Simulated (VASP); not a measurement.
# KCoF3 (Pm-3m) in VASP: further runs

Runs on KCoF3. Level: PBEsol+U. Tasks: single point.

Everything below comes from runs of VASP 6.6.1. Logs are shortened: lines on timing, memory, paths and dates and some standing lists are left out, and cuts for length are marked.

## Step 1: The cell of the first run

The structure is cubic, space group Pm-3m (No. 221). The conventional cell has a = 4.071 Å, b = 4.071 Å, c = 4.071 Å, α = 90.00°, β = 90.00°, γ = 90.00°. Within 3.8 Å of K (site symmetry m-3m) lie 12 F at 2.88 Å and 8 Co at 3.53 Å. Within 2.7 Å of F (site symmetry 4/mmm) lie 2 Co at 2.04 Å. F (site symmetry 4/mmm) has 2 Co at 2.04 Å within 2.7 Å. Within 2.7 Å of Co (site symmetry m-3m) lie 6 F at 2.04 Å.

## Step 2: Single point, PBEsol+U, collinear spin, ferromagnetic start

Input file INCAR:

```
ALGO     = Normal         # electronic algorithm
EDIFF    = 1E-7           # SCF threshold, eV
ENCUT    = 520            # plane-wave cutoff, eV
GGA      = PS             # functional
ISIF     = 2              # what is computed and relaxed
ISMEAR   = 0              # smearing method
ISPIN    = 2              # spin polarisation
LASPH    = True           # aspherical terms in the spheres
LCHARG   = True           # write CHGCAR
LDAU     = True           # DFT+U
LDAUJ    = 0 0 0        
LDAUL    = -1 -1 2        # shell
LDAUPRINT= 1            
LDAUTYPE = 2            
LDAUU    = 0 0 4.9        # U, eV
LELF     = True           # ELF
LMAXMIX  = 4              # l up to which the mixer works
LORBIT   = 11             # projections on sites
LREAL    = False          # projectors in reciprocal space
LVHAR    = True         
LWAVE    = False          # write WAVECAR
MAGMOM   = 0 0 0 0 0 0 0 0 3 3 # initial moments
NBANDS   = 54             # bands
NELM     = 150            # most SCF steps
PREC     = Accurate       # precision mode
SIGMA    = 0.05           # smearing width, eV
```

Input file KPOINTS:

```
k-points
0
Gamma
  3 5 3
```

Input file POSCAR:

```
KCoF3
1.0
   -4.0710000000      0.0000000000     -4.0710000000
    0.0000000000     -4.0710000000      0.0000000000
   -4.0710000000      0.0000000000      4.0710000000
K F Co
2 6 2
Direct
    0.0000000000      0.0000000000      0.0000000000
    0.5000000000      0.0000000000      0.5000000000
    0.7500000000      0.5000000000      0.2500000000
    0.2500000000      0.5000000000      0.7500000000
    0.0000000000      0.0000000000      0.5000000000
    0.5000000000      0.0000000000      0.0000000000
    0.7500000000      0.5000000000      0.7500000000
    0.2500000000      0.5000000000      0.2500000000
    0.0000000000      0.5000000000      0.5000000000
    0.5000000000      0.5000000000      0.0000000000
```

Potentials or basis: VASP PAW PBE potentials, release 64 (K_sv, F, Co).

Launch:

```sh
> cat potpaw_PBE.64/K_sv/POTCAR potpaw_PBE.64/F/POTCAR potpaw_PBE.64/Co/POTCAR > POTCAR
> mpirun -np 1 vasp_std > vasp.out
```

OUTCAR:

```text
EDIFF = 1E-7
   ENCUT = 520
   GGA = PS
   ISIF = 2
   ISMEAR = 0
   ISPIN = 2
   LASPH = True
   LORBIT = 11
   LREAL = False
   NELM = 150
   PREC = Accurate

 ion  position               nearest neighbor table
   1  0.000  0.000  0.000-
   2  0.500  0.000  0.500-
   3  0.750  0.500  0.250-   9 2.04  10 2.04
   4  0.250  0.500  0.750-   9 2.04  10 2.04
   5  0.000  0.000  0.500-   9 2.04   9 2.04
   6  0.500  0.000  0.000-  10 2.04  10 2.04
   7  0.750  0.500  0.750-   9 2.04  10 2.04
   8  0.250  0.500  0.250-   9 2.04  10 2.04
   9  0.000  0.500  0.500-   3 2.04   4 2.04   5 2.04   7 2.04   8 2.04   5 2.04
  10  0.500  0.500  0.000-   3 2.04   4 2.04   6 2.04   7 2.04   8 2.04   6 2.04

  LATTYP: Found a simple tetragonal cell.
 ALAT       =     5.7572634124
 C/A-ratio  =     0.7071067812

  Lattice vectors:

 A1 = (   4.0710000000,   0.0000000000,   4.0710000000)
 A2 = (  -4.0710000000,   0.0000000000,   4.0710000000)
 A3 = (   0.0000000000,  -4.0710000000,   0.0000000000)

Analysis of symmetry for initial positions (statically):
=====================================================================
 Subroutine PRICEL returns following result:

  LATTYP: Found a simple cubic cell.
 ALAT       =     4.0710000000
[... 12 lines left out ...]
 Subroutine GETGRP returns: Found 16 space group operations
 (whereof 16 operations were pure point group operations)
 out of a pool of 16 trial point group operations.

The static configuration has the point symmetry D_4h.

Analysis of symmetry for dynamics (positions and initial velocities):
=====================================================================
 Subroutine PRICEL returns following result:

  LATTYP: Found a simple cubic cell.
 ALAT       =     4.0710000000
[... 12 lines left out ...]
 Subroutine GETGRP returns: Found 16 space group operations
 (whereof 16 operations were pure point group operations)
 out of a pool of 16 trial point group operations.

The dynamic configuration has the point symmetry D_4h.

Analysis of structural, dynamic, and magnetic symmetry:
=====================================================================
 Subroutine PRICEL returns following result:

  LATTYP: Found a simple cubic cell.
 ALAT       =     4.0710000000
[... 12 lines left out ...]
 Subroutine GETGRP returns: Found 16 space group operations
 (whereof 16 operations were pure point group operations)
 out of a pool of 16 trial point group operations.

The overall configuration has the point symmetry D_4h.

 Subroutine INISYM returns: Found 16 space group operations
 (whereof 16 operations are pure point group operations),
 and found     2 'primitive' translations

----------------------------------------------------------------------------------------

                                     Primitive cell

  volume of cell :      67.4688

  direct lattice vectors                    reciprocal lattice vectors
     0.000000000  0.000000000 -4.071000000     0.000000000  0.000000000 -0.245639892
     0.000000000 -4.071000000  0.000000000     0.000000000 -0.245639892  0.000000000
    -4.071000000  0.000000000  0.000000000    -0.245639892  0.000000000  0.000000000

  length of vectors
     4.071000000  4.071000000  4.071000000     0.245639892  0.245639892  0.245639892

  position of ions in fractional coordinates (direct lattice)
     0.000000000  0.000000000  0.000000000
     0.500000000  0.500000000  0.000000000
     0.500000000  0.000000000  0.500000000
     0.000000000  0.500000000  0.500000000
     0.500000000  0.500000000  0.500000000

  ion indices of the primitive-cell ions
   primitive index   ion index
                 1           1
                 2           3
                 3           5
                 4           7
                 5           9

----------------------------------------------------------------------------------------
[... 123 lines left out ...]
  o =  0.9722  v =  0.0000  0.0000  0.0000  0.0000  0.0000  0.0000  1.0000  0.0000 -0.0000  0.0000      0.0000  0.0000  0.0000  0.0000  0.0000  0.0000  0.0000  0.0000  0.0000  0.0000
  o =  0.9760  v =  0.0000  1.0000 -0.0000 -0.0000  0.0000  0.0000  0.0000  0.0000  0.0000  0.0000      0.0000  0.0000  0.0000  0.0000  0.0000  0.0000  0.0000  0.0000  0.0000  0.0000
  o =  0.9760  v =  1.0000  0.0000  0.0000  0.0000  0.0000  0.0000  0.0000  0.0000  0.0000  0.0000      0.0000  0.0000  0.0000  0.0000  0.0000  0.0000  0.0000  0.0000  0.0000  0.0000
  o =  0.9784  v =  0.0000  0.0000 -0.0000  1.0000 -0.0000  0.0000  0.0000  0.0000  0.0000  0.0000      0.0000  0.0000  0.0000  0.0000  0.0000  0.0000  0.0000  0.0000  0.0000  0.0000
  o =  1.0243  v =  0.0000  0.0000 -0.5000 -0.0000 -0.8660  0.0000  0.0000  0.0000  0.0000  0.0000      0.0000  0.0000  0.0000  0.0000  0.0000  0.0000  0.0000  0.0000  0.0000  0.0000
  o =  1.0255  v =  0.0000  0.0000  0.8660  0.0000 -0.5000  0.0000  0.0000  0.0000  0.0000  0.0000      0.0000  0.0000  0.0000  0.0000  0.0000  0.0000  0.0000  0.0000  0.0000  0.0000

atom =  10  type =  3  l = 2

 onsite density matrix

spin component  1

  0.9760  0.0000  0.0000 -0.0000 -0.0000
  0.0000  0.9760 -0.0000 -0.0000  0.0000
  0.0000 -0.0000  1.0252 -0.0000 -0.0005
 -0.0000 -0.0000 -0.0000  0.9784  0.0000
 -0.0000  0.0000 -0.0005  0.0000  1.0246

spin component  2

  0.9722  0.0000 -0.0000  0.0000 -0.0000
  0.0000  0.9722  0.0000  0.0000 -0.0000
 -0.0000  0.0000  0.0987  0.0000 -0.0058
  0.0000  0.0000  0.0000  0.0286 -0.0000
 -0.0000 -0.0000 -0.0058 -0.0000  0.0920

 occupancies and eigenvectors

  o =  0.0286  v =  0.0000  0.0000  0.0000  0.0000  0.0000  0.0000 -0.0000 -0.0000  1.0000 -0.0000      0.0000  0.0000  0.0000  0.0000  0.0000  0.0000  0.0000  0.0000  0.0000  0.0000
  o =  0.0887  v =  0.0000  0.0000  0.0000  0.0000  0.0000  0.0000  0.0000 -0.5000 -0.0000 -0.8660      0.0000  0.0000  0.0000  0.0000  0.0000  0.0000  0.0000  0.0000  0.0000  0.0000
  o =  0.1020  v =  0.0000  0.0000  0.0000  0.0000  0.0000  0.0000  0.0000 -0.8660 -0.0000  0.5000      0.0000  0.0000  0.0000  0.0000  0.0000  0.0000  0.0000  0.0000  0.0000  0.0000
  o =  0.9722  v =  0.0000  0.0000  0.0000  0.0000  0.0000  1.0000  0.0000  0.0000  0.0000  0.0000      0.0000  0.0000  0.0000  0.0000  0.0000  0.0000  0.0000  0.0000  0.0000  0.0000
  o =  0.9722  v =  0.0000  0.0000  0.0000  0.0000  0.0000  0.0000  1.0000 -0.0000  0.0000  0.0000      0.0000  0.0000  0.0000  0.0000  0.0000  0.0000  0.0000  0.0000  0.0000  0.0000
  o =  0.9760  v =  0.0000  1.0000 -0.0000  0.0000  0.0000  0.0000  0.0000  0.0000  0.0000  0.0000      0.0000  0.0000  0.0000  0.0000  0.0000  0.0000  0.0000  0.0000  0.0000  0.0000
  o =  0.9760  v =  1.0000  0.0000  0.0000  0.0000  0.0000  0.0000  0.0000  0.0000  0.0000  0.0000      0.0000  0.0000  0.0000  0.0000  0.0000  0.0000  0.0000  0.0000  0.0000  0.0000
  o =  0.9784  v =  0.0000 -0.0000 -0.0000  1.0000 -0.0000  0.0000  0.0000  0.0000  0.0000  0.0000      0.0000  0.0000  0.0000  0.0000  0.0000  0.0000  0.0000  0.0000  0.0000  0.0000
  o =  1.0243  v =  0.0000 -0.0000 -0.5000 -0.0000 -0.8660  0.0000  0.0000  0.0000  0.0000  0.0000      0.0000  0.0000  0.0000  0.0000  0.0000  0.0000  0.0000  0.0000  0.0000  0.0000
  o =  1.0255  v =  0.0000  0.0000  0.8660 -0.0000 -0.5000  0.0000  0.0000  0.0000  0.0000  0.0000      0.0000  0.0000  0.0000  0.0000  0.0000  0.0000  0.0000  0.0000  0.0000  0.0000

 number of electron      77.9999968 magnetization       6.0000041

 Free energy of the ion-electron system (eV)
  ---------------------------------------------------
  ext. energy  EPLUGINS =         0.00000000
  ---------------------------------------------------
  free energy    TOTEN  =       -48.66453915 eV

  energy without entropy =      -48.66453915  energy(sigma->0) =      -48.66453915

 E-fermi :   0.8868     XC(G=0): -10.0530

 val. band max:        0.5853327870   @ k =   0.0000   0.4000   0.0000
 cond. band min:       3.8861928707   @ k =   0.0000   0.0000   0.0000
 fundamental gap:      3.3008600837
 Fermi energy:         0.8867988072

 spin component 1

 k-point     1 :       0.0000    0.0000    0.0000
  band No.  band energies     occupation
      1     -26.7701      1.00000
      2     -26.7336      1.00000
      3     -21.3602      1.00000
      4     -21.0056      1.00000
      5     -21.0056      1.00000
      6     -20.9503      1.00000
[... 475 lines left out ...]
     50      10.6604      0.00000
     51      11.3382      0.00000
 Fermi energy:         0.8867988072

 spin component 2

 k-point     1 :       0.0000    0.0000    0.0000
  band No.  band energies     occupation
      1     -26.7701      1.00000
      2     -26.7340      1.00000
      3     -21.2391      1.00000
      4     -20.8955      1.00000
      5     -20.8955      1.00000
      6     -20.7374      1.00000
[... 475 lines left out ...]
     50      10.7428      0.00000
     51      11.4472      0.00000
 [bands above 51 left out]

------------------------ aborting loop because EDIFF is reached ----------------------------------------

  FORCE on cell =-STRESS in cart. coord.  units (eV):
  Direction    XX          YY          ZZ          XY          YZ          ZX
  --------------------------------------------------------------------------------------
  -------------------------------------------------------------------------------------
  Total       -2.5006654      0.2045749     -2.5006654      0.0000000     -0.0000000      0.0000000
  in kB      -29.6915491      2.4290121    -29.6915491      0.0000000     -0.0000000      0.0000000
  external PRESSURE =     -18.9846954 kB  Pullay stress =       0.0000000 kB

 VOLUME and BASIS-vectors are now :
 -----------------------------------------------------------------------------
  energy-cutoff  :      520.00
  volume of cell :      134.94
      direct lattice vectors                 reciprocal lattice vectors
    -4.071000000  0.000000000 -4.071000000    -0.122819946  0.000000000 -0.122819946
     0.000000000 -4.071000000  0.000000000     0.000000000 -0.245639892  0.000000000
    -4.071000000  0.000000000  4.071000000    -0.122819946  0.000000000  0.122819946

 POSITION                                       TOTAL-FORCE (eV/Angst)
 -----------------------------------------------------------------------------------
      0.00000      0.00000      0.00000        -0.000000     -0.000000     -0.000000
     -4.07100      0.00000      0.00000        -0.000000     -0.000000      0.000000
     -4.07100     -2.03550     -2.03550         0.000000     -0.000000      0.000000
     -4.07100     -2.03550      2.03550        -0.000000     -0.000000     -0.000000
     -2.03550      0.00000      2.03550         0.000000     -0.000000     -0.000000
     -2.03550      0.00000     -2.03550         0.000000     -0.000000     -0.000000
     -6.10650     -2.03550      0.00000        -0.000000     -0.000000     -0.000000
     -2.03550     -2.03550      0.00000        -0.000000     -0.000000      0.000000
     -2.03550     -2.03550      2.03550        -0.000000      0.000000      0.000000
     -2.03550     -2.03550     -2.03550        -0.000000     -0.000000      0.000000
 -----------------------------------------------------------------------------------
    total drift:                               -0.000000     -0.000000      0.000000

  FREE ENERGIE OF THE ION-ELECTRON SYSTEM (eV)
  ---------------------------------------------------
  free  energy   TOTEN  =       -48.6645391488 eV

  energy  without entropy=      -48.6645391488  energy(sigma->0) =      -48.66453915

 total charge

# of ion       s       p       d       tot
------------------------------------------
    1        1.953   5.573   0.023   7.548
    2        1.953   5.573   0.023   7.548
    3        1.729   4.357   0.000   6.086
    4        1.729   4.357   0.000   6.086
    5        1.728   4.356   0.000   6.084
    6        1.728   4.356   0.000   6.084
    7        1.729   4.357   0.000   6.086
    8        1.729   4.357   0.000   6.086
    9        0.265   0.344   7.119   7.728
   10        0.265   0.344   7.119   7.728
--------------------------------------------------
tot         14.806  37.974  14.284  67.064

 magnetization (x)

# of ion       s       p       d       tot
------------------------------------------
    1       -0.000  -0.000  -0.000  -0.000
    2       -0.000  -0.000  -0.000  -0.000
    3        0.004   0.046   0.000   0.050
    4        0.004   0.046   0.000   0.050
    5        0.004   0.028   0.000   0.032
    6        0.004   0.028   0.000   0.032
    7        0.004   0.046   0.000   0.050
    8        0.004   0.046   0.000   0.050
    9        0.018   0.017   2.813   2.848
   10        0.018   0.017   2.813   2.848
--------------------------------------------------
tot          0.060   0.274   5.626   5.961
```

Wall time 4.6 min (1 thread of Intel Xeon 8259CL, shared host); peak memory 0.36 GiB.

What came out:

| Item | Value |
| --- | --- |
| Free energy | -48.6645 eV |
| Pressure | -1.9 GPa |
| Band gap on the k mesh | 3.30 eV |
| Net moment | 6.00 μB per cell |
| Site moments | K -0.00; F +0.05, +0.03 (each value once); Co +2.85 μB |
| Valence electrons inside the program's atomic spheres | K 7.55; F 6.09, 6.08 (each value once); Co 7.73 |

Stress tensor (GPa, compression positive):
```
-2.97  0.00  0.00
 0.00  0.24  0.00
 0.00  0.00 -2.97
```

Levels at points of the mesh, in eV from the valence-band top:
Spin up:
| k point | band 40 | band 41 | band 42 | band 43 | band 44 | band 45 |
| --- | --- | --- | --- | --- | --- | --- |
| (0.00, 0.00, 0.00) | -1.63 | -1.63 | -0.53 | 4.24 | 8.11 | 8.18 |
Spin down:
| k point | band 32 | band 33 | band 34 | band 35 | band 36 | band 37 | band 38 | band 39 | band 40 | band 41 |
| --- | --- | --- | --- | --- | --- | --- | --- | --- | --- | --- |
| (0.00, 0.00, 0.00) | -2.04 | -1.12 | -1.12 | -0.36 | -0.36 | 3.30 | 3.61 | 4.05 | 4.58 | 4.92 |

Eigenvalues of the final occupation matrices:
```
     site  spin  trace               eigenvalues
 site 9 d     1   4.98  0.98 0.98 0.98 1.02 1.03
 site 9 d     2   2.16  0.03 0.09 0.10 0.97 0.97
site 10 d     1   4.98  0.98 0.98 0.98 1.02 1.03
site 10 d     2   2.16  0.03 0.09 0.10 0.97 0.97
```

Caveat: the PAW data sets were made with another functional, which shifts forces and pressure a little; an odd mesh through Γ misses points on the zone boundary, where band edges can lie.

## Step 3: Single point, PBEsol+U, collinear spin, antiferromagnetic start

INCAR, as its differences from that of step 2:

```diff
@@ -8,3 +8,3 @@
 LASPH    = True           # aspherical terms in the spheres
-LCHARG   = True           # write CHGCAR
+LCHARG   = False          # write CHGCAR
 LDAU     = True           # DFT+U
@@ -15,3 +15,2 @@
 LDAUU    = 0 0 4.9        # U, eV
-LELF     = True           # ELF
 LMAXMIX  = 4              # l up to which the mixer works
@@ -19,5 +18,4 @@
 LREAL    = False          # projectors in reciprocal space
-LVHAR    = True         
 LWAVE    = False          # write WAVECAR
-MAGMOM   = 0 0 0 0 0 0 0 0 3 3 # initial moments
+MAGMOM   = 0 0 0 0 0 0 0 0 3 -3 # initial moments
 NBANDS   = 54             # bands
```

KPOINTS is that of step 2.

POSCAR is that of step 2.

Potentials or basis: VASP PAW PBE potentials, release 64 (K_sv, F, Co).

Launch:

```sh
> cat potpaw_PBE.64/K_sv/POTCAR potpaw_PBE.64/F/POTCAR potpaw_PBE.64/Co/POTCAR > POTCAR
> mpirun -np 1 vasp_std > vasp.out
```

Run time: 4.3 min. Hardware: 1 thread of Intel Xeon 8259CL, shared host; peak memory 0.35 GiB.

Results (log left out):

| Quantity | Value |
| --- | --- |
| Free energy | -46.8536 eV |
| Pressure | -2.9 GPa |
| Band gap on the k mesh | zero (filled and empty bands overlap) |
| Net moment | 0.00 μB per cell |
| Site moments | K +0.00; F +0.00, +0.08, -0.08 (each value once); Co +2.80, -2.80 μB |
| Valence electrons inside the program's atomic spheres | K 7.55; F 6.08, 6.07 (each value once); Co 7.74 |

Stress tensor (GPa, compression positive):
```
-1.66  0.00  0.00
 0.00 -5.37  0.00
 0.00  0.00 -1.66
```

Levels at points of the mesh, in eV from the Fermi level:
Spin up:
```tsv
k point	band 37	band 38	band 39	band 40	band 41	band 42	band 43	band 44
(0.00, 0.00, 0.00)	-2.77	-1.87	-0.15	-0.15	2.56	2.86	3.90	6.57
```
Spin down:
| k point | band 37 | band 38 | band 39 | band 40 | band 41 | band 42 | band 43 | band 44 |
| --- | --- | --- | --- | --- | --- | --- | --- | --- |
| (0.00, 0.00, 0.00) | -2.77 | -1.87 | -0.15 | -0.15 | 2.56 | 2.86 | 3.90 | 6.57 |

Eigenvalues of the final occupation matrices:
```tsv
site	spin	trace	eigenvalues
site 9 d	1	4.97	0.98 0.98 0.98 1.02 1.02
site 9 d	2	2.19	0.10 0.10 0.51 0.51 0.97
site 10 d	1	2.19	0.10 0.10 0.51 0.51 0.97
site 10 d	2	4.97	0.98 0.98 0.98 1.02 1.02
```

Caveat: the k points lie up to 0.36 Å⁻¹ apart; the PAW data sets were made with another functional, which shifts forces and pressure a little. The state reached can hang on the start; a lower one may exist.

## Step 4: Single point, PBEsol+U, collinear spin, ferromagnetic start

Input file INCAR:

```
SYSTEM = KCoF3
PREC = Accurate
ENCUT = 520
EDIFF = 1E-6
ISMEAR = 0
SIGMA = 0.05
LREAL = .False.
LASPH = .True.
NELM = 150
ALGO = Normal
ISIF = 2
LWAVE = .False.
LCHARG = .True.
ISPIN = 2
MAGMOM = 0 0 0 0 0 0 0 0 0.6 0.6
LORBIT = 11
LMAXMIX = 4
LDAU = .True.
LDAUTYPE = 2
LDAUL = -1 -1 2
LDAUU = 0 0 4.9
LDAUJ = 0 0 0
LDAUPRINT = 1
GGA = PS
LELF = .True.
LVHAR = .True.
NBANDS = 54
```

Input file KPOINTS:

```
Automatic mesh
0
Gamma
  3 5 3
  0 0 0
```

POSCAR is that of step 3.

Launch:

```sh
> cat potpaw_PBE.64/K_sv/POTCAR potpaw_PBE.64/F/POTCAR potpaw_PBE.64/Co/POTCAR > POTCAR
> mpirun -np 1 vasp_std > vasp.out
```

It took 3.9 min on 1 thread of Intel Xeon 8259CL, shared host; peak memory 0.35 GiB.

Results (log left out):

```yaml
Free_energy: -46.8658 eV
Pressure: -2.8 GPa
Band_gap_on_the_k_mesh: zero (filled and empty bands overlap)
Net_moment: 6.00 μB per cell
Site_moments: K -0.00; F +0.05, +0.07 (each value once); Co +2.83 μB
Valence_electrons_inside_the_program's_atomic_spheres: K 7.55; F 6.08; Co 7.74
```

Stress tensor (GPa, compression positive):
```
-2.09  0.00  0.00
 0.00 -4.28  0.00
 0.00  0.00 -2.09
```

Levels at points of the mesh, in eV from the Fermi level:
Spin up:
```
           k point  band 38  band 39  band 40  band 41  band 42  band 43  band 44  band 45  band 46  band 47
(0.00, 0.00, 0.00)    -3.56    -3.56    -3.50    -3.02    -1.57     2.66     6.51     6.55     6.63     7.96
```
Spin down:
| k point | band 32 | band 33 | band 34 | band 35 | band 36 | band 37 | band 38 | band 39 | band 40 | band 41 |
| --- | --- | --- | --- | --- | --- | --- | --- | --- | --- | --- |
| (0.00, 0.00, 0.00) | -3.44 | -2.61 | -1.60 | -0.51 | -0.51 | 0.03 | 0.03 | 2.44 | 2.63 | 2.95 |

Eigenvalues of the final occupation matrices:
```tsv
site	spin	trace	eigenvalues
site 9 d	1	4.98	0.98 0.98 0.98 1.02 1.02
site 9 d	2	2.18	0.09 0.10 0.51 0.51 0.97
site 10 d	1	4.98	0.98 0.98 0.98 1.02 1.02
site 10 d	2	2.18	0.09 0.10 0.51 0.51 0.97
```

Caveat: the k points lie up to 0.36 Å⁻¹ apart; the PAW data sets were made with another functional, which shifts forces and pressure a little. The state reached can hang on the start; a lower one may exist.

(Part 1 of 2 ends here.)
